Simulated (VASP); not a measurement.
# YNi2B2C (I4/mmm) in VASP: further runs

Runs on YNi2B2C. Level: PBE. Tasks: single point.

All numbers are computed with VASP 6.6.1; they aren't measurements. Logs are shortened: lines on timing, memory, paths and dates and some standing lists are left out, and cuts for length are marked.

## (1) Starting point

It takes space group I4/mmm (No. 139, tetragonal). The conventional cell has a = 3.549 Å, b = 3.549 Å, c = 10.373 Å, α = 90.00°, β = 90.00°, γ = 90.00°. Y (site symmetry 4/mmm) has 4 C at 2.51 Å as nearest neighbours. Ni (site symmetry -4m2) is surrounded by 4 B at 2.09 Å. Around B (site symmetry 4mm) lie 1 C at 1.49 Å. C (site symmetry 4/mmm) is surrounded by 2 B at 1.49 Å.

The cell is a database's computed one.

## (2) Single point, PBE

File INCAR:

```
  PREC = Accurate
  ENCUT = 520
  EDIFF = 1E-6
  ISMEAR = 0
  SIGMA = 0.1
  LREAL = False
  LASPH = True
  NELM = 100
  ALGO = Fast
  ISIF = 2
  LWAVE = False
  LCHARG = False
  GGA = PE
  NBANDS = 30
```

File KPOINTS:

```
Automatic mesh
0
Gamma
  8 8 8
```

File POSCAR:

```
YNi2B2C
1.0
   -1.7743950000      1.7743950000      5.1862560000
    1.7743950000     -1.7743950000      5.1862560000
    1.7743950000      1.7743950000     -5.1862560000
Y Ni B C
1 2 2 1
Direct
    0.5000000000      0.5000000000      0.0000000000
    0.7500000000      0.2500000000      0.5000000000
    0.2500000000      0.7500000000      0.5000000000
    0.1439020000      0.1439020000      0.0000000000
    0.8560980000      0.8560980000      0.0000000000
    0.0000000000      0.0000000000      0.0000000000
```

Potentials or basis: VASP PAW PBE potentials, release 64 (Y_sv, Ni, B, C).

The run is started by

```console
> cat potpaw_PBE.64/Y_sv/POTCAR potpaw_PBE.64/Ni/POTCAR potpaw_PBE.64/B/POTCAR potpaw_PBE.64/C/POTCAR > POTCAR
> mpirun -np 1 vasp_std > vasp.out
```

OUTCAR:

```text
PREC = Accurate
   ENCUT = 520
   EDIFF = 1E-6
   ISMEAR = 0
   LREAL = False
   LASPH = True
   NELM = 100
   ISIF = 2
   GGA = PE

 ion  position               nearest neighbor table
   1  0.500  0.500  0.000-   6 2.51   6 2.51   6 2.51   6 2.51   4 2.92   4 2.92   5 2.92   4 2.92
                             5 2.92   4 2.92   5 2.92   5 2.92   3 3.14   2 3.14   3 3.14   3 3.14
   2  0.750  0.250  0.500-   5 2.09   4 2.09   5 2.09   4 2.09   3 2.51   3 2.51   3 2.51   3 2.51
                             1 3.14   1 3.14   1 3.14   1 3.14
   3  0.250  0.750  0.500-   5 2.09   4 2.09   5 2.09   4 2.09   2 2.51   2 2.51   2 2.51   2 2.51
                             1 3.14   1 3.14   1 3.14   1 3.14
   4  0.144  0.144  0.000-   6 1.49   3 2.09   2 2.09   2 2.09   3 2.09   1 2.92   1 2.92   1 2.92
                             1 2.92
   5  0.856  0.856  0.000-   6 1.49   3 2.09   2 2.09   2 2.09   3 2.09   1 2.92   1 2.92   1 2.92
                             1 2.92
   6  0.000  0.000  0.000-   4 1.49   5 1.49   1 2.51   1 2.51   1 2.51   1 2.51

  LATTYP: Found a body centered tetragonal cell.
 ALAT       =     3.5487900000
 C/A-ratio  =     2.9228305986

  Lattice vectors:

 A1 = (  -1.7743950000,   1.7743950000,   5.1862560000)
 A2 = (   1.7743950000,  -1.7743950000,   5.1862560000)
 A3 = (   1.7743950000,   1.7743950000,  -5.1862560000)

Analysis of symmetry for initial positions (statically):
=====================================================================
 Subroutine PRICEL returns:
 Original cell was already a primitive cell.

 Routine SETGRP: Setting up the symmetry group for a
 body centered tetragonal supercell.

 Subroutine GETGRP returns: Found 16 space group operations
 (whereof 16 operations were pure point group operations)
 out of a pool of 16 trial point group operations.

The static configuration has the point symmetry D_4h.

Analysis of symmetry for dynamics (positions and initial velocities):
=====================================================================
 Subroutine PRICEL returns:
 Original cell was already a primitive cell.

 Routine SETGRP: Setting up the symmetry group for a
 body centered tetragonal supercell.

 Subroutine GETGRP returns: Found 16 space group operations
 (whereof 16 operations were pure point group operations)
 out of a pool of 16 trial point group operations.

The dynamic configuration has the point symmetry D_4h.

 Subroutine INISYM returns: Found 16 space group operations
 (whereof 16 operations are pure point group operations),
 and found     1 'primitive' translations

----------------------------------------------------------------------------------------

                                     Primitive cell

  volume of cell :      65.3152

  direct lattice vectors                    reciprocal lattice vectors
    -1.774395000  1.774395000  5.186256000     0.000000000  0.281786186  0.096408662
     1.774395000 -1.774395000  5.186256000     0.281786186  0.000000000  0.096408662
     1.774395000  1.774395000 -5.186256000     0.281786186  0.281786186  0.000000000

  length of vectors
     5.761441359  5.761441359  5.761441359     0.297822237  0.297822237  0.398505846

  position of ions in fractional coordinates (direct lattice)
     0.500000000  0.500000000  0.000000000
     0.750000000  0.250000000  0.500000000
     0.250000000  0.750000000  0.500000000
     0.143902000  0.143902000  0.000000000
     0.856098000  0.856098000  0.000000000
     0.000000000  0.000000000  0.000000000

  ion indices of the primitive-cell ions
   primitive index   ion index
                 1           1
                 2           2
                 3           3
                 4           4
                 5           5
                 6           6

----------------------------------------------------------------------------------------

 KPOINTS: Automatic mesh

Automatic generation of k-mesh.
 Grid dimensions read from file:
 generate k-points for:    8    8    8

 Generating k-lattice:

  Cartesian coordinates                     Fractional coordinates (reciprocal lattice)
     0.000000000  0.035223273  0.012051083     0.125000000 -0.000000000  0.000000000
     0.035223273  0.000000000  0.012051083    -0.000000000  0.125000000  0.000000000
     0.035223273  0.035223273  0.000000000     0.000000000  0.000000000  0.125000000

  Length of vectors
     0.037227780  0.037227780  0.049813231

  Shift w.r.t. Gamma in fractional coordinates (k-lattice)
     0.000000000  0.000000000  0.000000000

 Subroutine IBZKPT returns following result:
 ===========================================

 Found     59 irreducible k-points:

 Following reciprocal coordinates:
            Coordinates               Weight
  0.000000  0.000000  0.000000      1.000000
  0.125000 -0.000000  0.000000      8.000000
  0.250000 -0.000000  0.000000      8.000000
  0.375000  0.000000  0.000000      8.000000
  0.500000 -0.000000  0.000000      4.000000
  0.125000  0.125000  0.000000      8.000000
[... 16 lines left out ...]
  0.250000  0.125000  0.125000     16.000000
  0.375000  0.125000  0.125000      8.000000
 [... further k-points ...]
   k-points           NKPTS =     59   k-points in BZ     NKDIM =     59   number of bands    NBANDS=     30
   number of dos      NEDOS =    301   number of ions     NIONS =      6
   total plane-waves  NPLWV = 110592
   dimension x,y,z NGX =    48 NGY =   48 NGZ =   48
   dimension x,y,z NGXF=    96 NGYF=   96 NGZF=   96
   ions per type =               1   2   2   1
   NGX,Y,Z   is equivalent  to a cutoff of  13.85, 13.85, 13.85 a.u.
   NGXF,Y,Z  is equivalent  to a cutoff of  27.70, 27.70, 27.70 a.u.
 SYSTEM =  unknown system
   PREC   = accura    normal or accurate (medium, high low for compatibility)
   ISTART =      0    job   : 0-new  1-cont  2-samecut
   ICHARG =      2    charge: 1-file 2-atom 10-const
   ISPIN  =      1    spin polarized calculation?
   LNONCOLLINEAR =      F non collinear calculations
   LSORBIT =      F    spin-orbit coupling
   LASPH  =      T    aspherical Exc in radial PAW
   ENCUT  =  520.0 eV  38.22 Ry    6.18 a.u.  10.71 10.71 10.71*2*pi/ulx,y,z
   NELM   =    100;   NELMIN=  2; NELMDL= -5     # of ELM steps
   EDIFF  = 0.1E-05   stopping-criterion for ELM
   LREAL  =      F    real-space projection
   EDIFFG = 0.1E-04   stopping-criterion for IOM
   NSW    =      0    number of steps for IOM
   IBRION =     -1    ionic relax: 0-MD 1-quasi-New 2-CG
   NFREE  =      0    steps in history (QN), initial steepest desc. (CG)
   ISIF   =      2    stress and relaxation
   ISYM   =      2    0-nonsym 1-usesym 2-fastsym
   POTIM  = 0.5000    time-step for ionic-motion
   TEBEG  =    0.0;   TEEND  =   0.0 temperature during run
   PSTRESS=    0.0 pullay stress
   NELECT =      41.0000    total number of electrons
   NUPDOWN=      -1.0000    fix difference up-down
   EMIN   =  10.00;   EMAX   =-10.00  energy-range for DOS
   EFERMI =   0.00;   METHOD = LEGACY
   ISMEAR =     0;   SIGMA  =   0.10  broadening in eV -4-tet -1-fermi 0-gaus
   EFERMI_NEDOS =   21; number of points for ismear=-14 and -15
   IALGO  =     68    algorithm
   IMIX   =      4    mixing-type and parameters
     AMIX     =   0.40;   BMIX     =  1.00
     AMIX_MAG =   1.60;   BMIX_MAG =  1.00
  volume/ion in A,a.u.               =      10.89        73.46
  Fermi-wavevector in a.u.,A,eV,Ry     =   1.401731  2.648887 26.733395  1.964849
  Thomas-Fermi vector in A             =   2.524563
   LORBIT       =      0    0 simple, 1 ext, 2 COOP (PROOUT), +10 PAW based schemes
   GGA     = PE    functional components
   LHFCALC =     F    Hartree Fock is set to
   AEXX    =    0.0000 exact exchange contribution
   IVDW    =     0    specifies the selected vdW correction
   LEPSILON=     F    determine dielectric tensor
   LRPA    =     F    only Hartree local field effects (RPA)
 non-spin polarized calculation
 RMM-DIIS sequential band-by-band and
 Gauss-broadening in eV      SIGMA  =   0.10
  energy-cutoff  :      520.00
  volume of cell :       65.32
 maximum number of plane-waves:      1791
 NGX is ok and might be reduce to    48
   NGX = 21   NGY = 21   NGZ = 21

 number of electron      41.0000004 magnetization

 Free energy of the ion-electron system (eV)
  ---------------------------------------------------
  ext. energy  EPLUGINS =         0.00000000
  ---------------------------------------------------
  free energy    TOTEN  =       -43.13122137 eV

  energy without entropy =      -43.11884768  energy(sigma->0) =      -43.12503453

 E-fermi :   7.2267     XC(G=0): -12.0543

 val. band max:        7.2159348058   @ k =   0.1250   0.1250   0.1250
 cond. band min:       7.2405460562   @ k =  -0.2500  -0.2500   0.2500
 fundamental gap:      0.0246112504
 Fermi energy:         7.2267200853

 k-point     1 :       0.0000    0.0000    0.0000
  band No.  band energies     occupation
      1     -35.0307      2.00000
      2     -15.1035      2.00000
      3     -14.9718      2.00000
      4     -14.9718      2.00000
      5      -6.4042      2.00000
      6      -1.4927      2.00000
[... 22 lines left out ...]
     29      14.0006      0.00000
     30      14.0011      0.00000

 k-point     2 :       0.1250   -0.0000    0.0000
  band No.  band energies     occupation
      1     -35.0263      2.00000
      2     -15.0957      2.00000
      3     -15.0515      2.00000
      4     -14.9620      2.00000
      5      -6.2321      2.00000
      6      -1.7359      2.00000
[... 22 lines left out ...]
     29      13.6715      0.00000
     30      13.8982      0.00000

 k-point     3 :       0.2500   -0.0000    0.0000
  band No.  band energies     occupation
      1     -35.0157      2.00000
      2     -15.2363      2.00000
      3     -15.0765      2.00000
      4     -14.9379      2.00000
      5      -5.7950      2.00000
      6      -1.8914      2.00000
[... 682 lines left out ...]
     29      13.2601      0.00000
     30      15.3458      0.00000

 k-point    24 :       0.3750    0.1250    0.1250
  band No.  band energies     occupation
      1     -34.9864      2.00000
      2     -15.4049      2.00000
      3     -15.1196      2.00000
      4     -15.0242      2.00000
      5      -5.4321      2.00000
      6      -1.6524      2.00000
[... 22 lines left out ...]
     29      13.8459      0.00000
     30      15.5133      0.00000

 [... further k-points ...]

------------------------ aborting loop because EDIFF is reached ----------------------------------------

  FORCE on cell =-STRESS in cart. coord.  units (eV):
  Direction    XX          YY          ZZ          XY          YZ          ZX
  --------------------------------------------------------------------------------------
  -------------------------------------------------------------------------------------
  Total       -0.1354267     -0.1354267      0.3113358      0.0000000      0.0000000      0.0000000
  in kB       -3.3220054     -3.3220054      7.6370414      0.0000000      0.0000000      0.0000000
  external PRESSURE =       0.3310102 kB  Pullay stress =       0.0000000 kB

 VOLUME and BASIS-vectors are now :
 -----------------------------------------------------------------------------
  energy-cutoff  :      520.00
  volume of cell :       65.32
      direct lattice vectors                 reciprocal lattice vectors
    -1.774395000  1.774395000  5.186256000     0.000000000  0.281786186  0.096408662
     1.774395000 -1.774395000  5.186256000     0.281786186  0.000000000  0.096408662
     1.774395000  1.774395000 -5.186256000     0.281786186  0.281786186  0.000000000

 POSITION                                       TOTAL-FORCE (eV/Angst)
 -----------------------------------------------------------------------------------
      0.00000      0.00000      5.18626         0.000000      0.000000      0.000000
      0.00000      1.77439      2.59313         0.000000      0.000000      0.000000
      1.77439      0.00000      2.59313         0.000000      0.000000      0.000000
      0.00000      0.00000      1.49263         0.000000      0.000000      0.069038
      0.00000      0.00000      8.87989        -0.000000     -0.000000     -0.069038
      0.00000      0.00000      0.00000         0.000000      0.000000      0.000000
 -----------------------------------------------------------------------------------
    total drift:                                0.000000     -0.000000      0.000000

  FREE ENERGIE OF THE ION-ELECTRON SYSTEM (eV)
  ---------------------------------------------------
  free  energy   TOTEN  =       -43.1312213732 eV

  energy  without entropy=      -43.1188476803  energy(sigma->0) =      -43.12503453
```

Run time: 11 min. Hardware: 1 thread of Intel Xeon Platinum 8488C (Sapphire Rapids), shared host; peak memory 0.43 GiB.

What came out:

- Free energy: -43.1312 eV
- Pressure: 0.0 GPa
- Largest force: 0.069 eV/Å
- Band gap on the k mesh: none (metal or under the smearing width)

Forces in eV/Å, atoms in the order of the input:
```
Y    0.000  0.000  0.000
Ni   0.000  0.000  0.000
Ni   0.000  0.000  0.000
B    0.000  0.000  0.069
B    0.000  0.000 -0.069
C    0.000  0.000  0.000
```

Spin polarisation is off, so any magnetic state and its effect on volume and gap are missing.

## (3) Single point, PBE

File INCAR:

```
SYSTEM = YNi2B2C
PREC = Accurate
ENCUT = 520
EDIFF = 1E-6
ISMEAR = 0
SIGMA = 0.1
LREAL = .False.
LASPH = .True.
NELM = 100
ALGO = Fast
ISIF = 2
LWAVE = .False.
LCHARG = .False.
GGA = PE
NBANDS = 30
```

File KPOINTS:

```
regular mesh
0
Gamma
  14 14 14
  0 0 0
```

File POSCAR:

```
YNi2B2C
1.0
   -1.7698676582      1.7698676582      5.2171858183
    1.7698676582     -1.7698676582      5.2171858183
    1.7698676582      1.7698676582     -5.2171858183
Y Ni B C
1 2 2 1
Direct
    0.5000000000      0.5000000000      0.0000000000
    0.7500000000      0.2500000000      0.5000000000
    0.2500000000      0.7500000000      0.5000000000
    0.1432012874      0.1432012874      0.0000000000
    0.8567987126      0.8567987126      0.0000000000
    0.0000000000      0.0000000000      0.0000000000
```

Potentials or basis: VASP PAW PBE potentials, release 64 (Y_sv, Ni, B, C).

The run is started by

```console
> cat potpaw_PBE.64/Y_sv/POTCAR potpaw_PBE.64/Ni/POTCAR potpaw_PBE.64/B/POTCAR potpaw_PBE.64/C/POTCAR > POTCAR
> mpirun -np 1 vasp_std > vasp.out
```

It took 60 min on 1 thread of Intel Xeon Platinum 8175M at 2.50GHz (Skylake/Cascade Lake), shared host; peak memory 0.76 GiB.

The run converged. Its results:

```yaml
Free_energy: -43.1217 eV
Pressure: 0.0 GPa
Largest_force: 0.011 eV/Å
Band_gap_on_the_k_mesh: none (metal or under the smearing width)
```

Forces on the atoms (eV/Å):
```
Y    0.000  0.000  0.000
Ni   0.000  0.000  0.000
Ni   0.000  0.000  0.000
B    0.000  0.000  0.011
B    0.000  0.000 -0.011
C    0.000  0.000  0.000
```

Stress tensor (GPa, compression positive):
```
 0.14  0.00  0.00
 0.00  0.14  0.00
 0.00  0.00 -0.17
```

Levels at points of the mesh, in eV from the Fermi level:
| k point | band 16 | band 17 | band 18 | band 19 | band 20 | band 21 | band 22 | band 23 | band 24 | band 25 |
| --- | --- | --- | --- | --- | --- | --- | --- | --- | --- | --- |
| (0.00, 0.00, 0.00) | -1.20 | -1.20 | -1.17 | -0.72 | -0.72 | -0.54 | -0.45 | 0.30 | 3.80 | 3.87 |
| (0.50, 0.00, 0.00) | -2.34 | -2.07 | -2.07 | -2.04 | -1.69 | 0.80 | 1.45 | 2.65 | 3.37 | 3.95 |
| (0.50, 0.50, 0.00) | -2.46 | -1.97 | -1.65 | -1.47 | -1.47 | -1.00 | -0.03 | 1.70 | 3.47 | 3.93 |
| (0.50, 0.50, 0.50) | -1.90 | -1.33 | -1.33 | -1.17 | -0.54 | 0.36 | 2.34 | 2.34 | 2.51 | 2.51 |

Spin polarisation is off, so any magnetic state and its effect on volume and gap are missing.
